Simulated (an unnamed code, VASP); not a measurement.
# Two plane-wave programs on BaTaCuO5

The input INCAR:

```
SYSTEM = BaTaCuO5
  PREC = Accurate
  ENCUT = 520
  EDIFF = 1E-7
  ISMEAR = -1
  SIGMA = 0.05
  LREAL = .FALSE.
  LASPH = .TRUE.
  NELM = 80
  ALGO = Normal
  ISIF = 2
  LWAVE = .FALSE.
  LCHARG = .FALSE.
  GGA = PE
  NBANDS = 41
```

The input KPOINTS:

```
Automatic mesh
0
G
  7 7 3
  0 0 0
```

POSCAR

```
BaTaCuO5
1.0
    3.7539052495      0.0000000000      0.0000000000
    0.0000000000      3.7539052495      0.0000000000
    0.0000000000      0.0000000000      9.0488813163
Ta Ba Cu O
1 1 1 5
Direct
    0.0000000000      0.0000000000      0.7083950000
    0.5000000000      0.5000000000      0.0293030000
    0.0000000000      0.0000000000      0.2753060000
    0.0000000000      0.0000000000      0.9122970000
    0.0000000000      0.5000000000      0.2356750000
    0.5000000000      0.0000000000      0.2356750000
    0.0000000000      0.5000000000      0.6636100000
    0.5000000000      0.0000000000      0.6636100000
```

File input.yaml:

```yaml
crystal:
  lattice:
    - [3.7539052495, 0.0, 0.0]
    - [0.0, 3.7539052495, 0.0]
    - [0.0, 0.0, 9.0488813163]
  atoms:
    - { symbol: Ta, position: [0.0, 0.0, 0.708395] }
    - { symbol: Ba, position: [0.5, 0.5, 0.029303] }
    - { symbol: Cu, position: [0.0, 0.0, 0.275306] }
    - { symbol: O, position: [0.0, 0.0, 0.912297] }
    - { symbol: O, position: [0.0, 0.5, 0.235675] }
    - { symbol: O, position: [0.5, 0.0, 0.235675] }
    - { symbol: O, position: [0.0, 0.5, 0.66361] }
    - { symbol: O, position: [0.5, 0.0, 0.66361] }
hamiltonian:
  xc: pbe
  pseudopotentials: { kind: paw }
kpoints:
  mp_grid: { grid: [7, 7, 3] }
scf:
  occupations: { method: fermi_dirac, width: 0.05 }
output:
  forces: true
  stress: true
  eigenvalues: true
```

Change from the starting cell: volume scaled by 0.96.

Alike in both runs: task single point; functional PBE; k mesh 7 × 7 × 3; occupations fermi-dirac, width 0.05 eV; no spin polarisation.

|  | VASP | unnamed code |
| --- | --- | --- |
| version | VASP 6.6.1 | unnamed code |
| potentials or method | VASP PAW PBE potentials, release 64 (Ta_pv, Ba_sv, Cu, O) | unnamed-code PAW |
| plane-wave cutoff (eV) | 520 | 420 |
| valence electrons in the cell | 62 | 72 |

```csv
,VASP,unnamed code,unnamed code less VASP
gap on the k mesh at the Fermi level (eV),none,none,-
pressure (GPa),5.4,4.0,-1.33
largest component of the traceless stress (GPa),1.73,1.54,-0.194
rms of the force components (eV/Å),0.187,0.150,-0.0374
```

Atom by atom the forces differ by 0.070 eV/Å (rms over components). A gap of «none» marks a metal or a gap that the smearing closes. The two sets of potentials don't hold the same shells in valence.

Caveats: the run has no spin polarisation; semilocal functionals often make such compounds metallic where correlation or magnetic order opens a gap, which also shifts bond lengths; the pressure holds a Pulay correction of +0.5 GPa for the finite cutoff (unnamed code). The runs have no spin-orbit coupling, so splittings on Ba, Ta are missing.

Time and hardware:

|  | VASP | unnamed code |
| --- | --- | --- |
| wall time | not given | 4.1 s |
| run on | 1 core | 4 threads |
| processor | Intel Xeon Platinum 8488C (Sapphire Rapids) | Arm Neoverse V1 |
| launch command | `mpirun -np 1 vasp_std > vasp.out` | `dft run input.yaml --threads 4 --pin off --max-ram 10240MiB --backend cpu --events-out ev --progress --plain --runs-dir out` |

Each time is that of a single run on a shared host, so it is rough. A run may also have computed things that aren't shown. The unnamed code was a development build. These times show the scale of the cost.
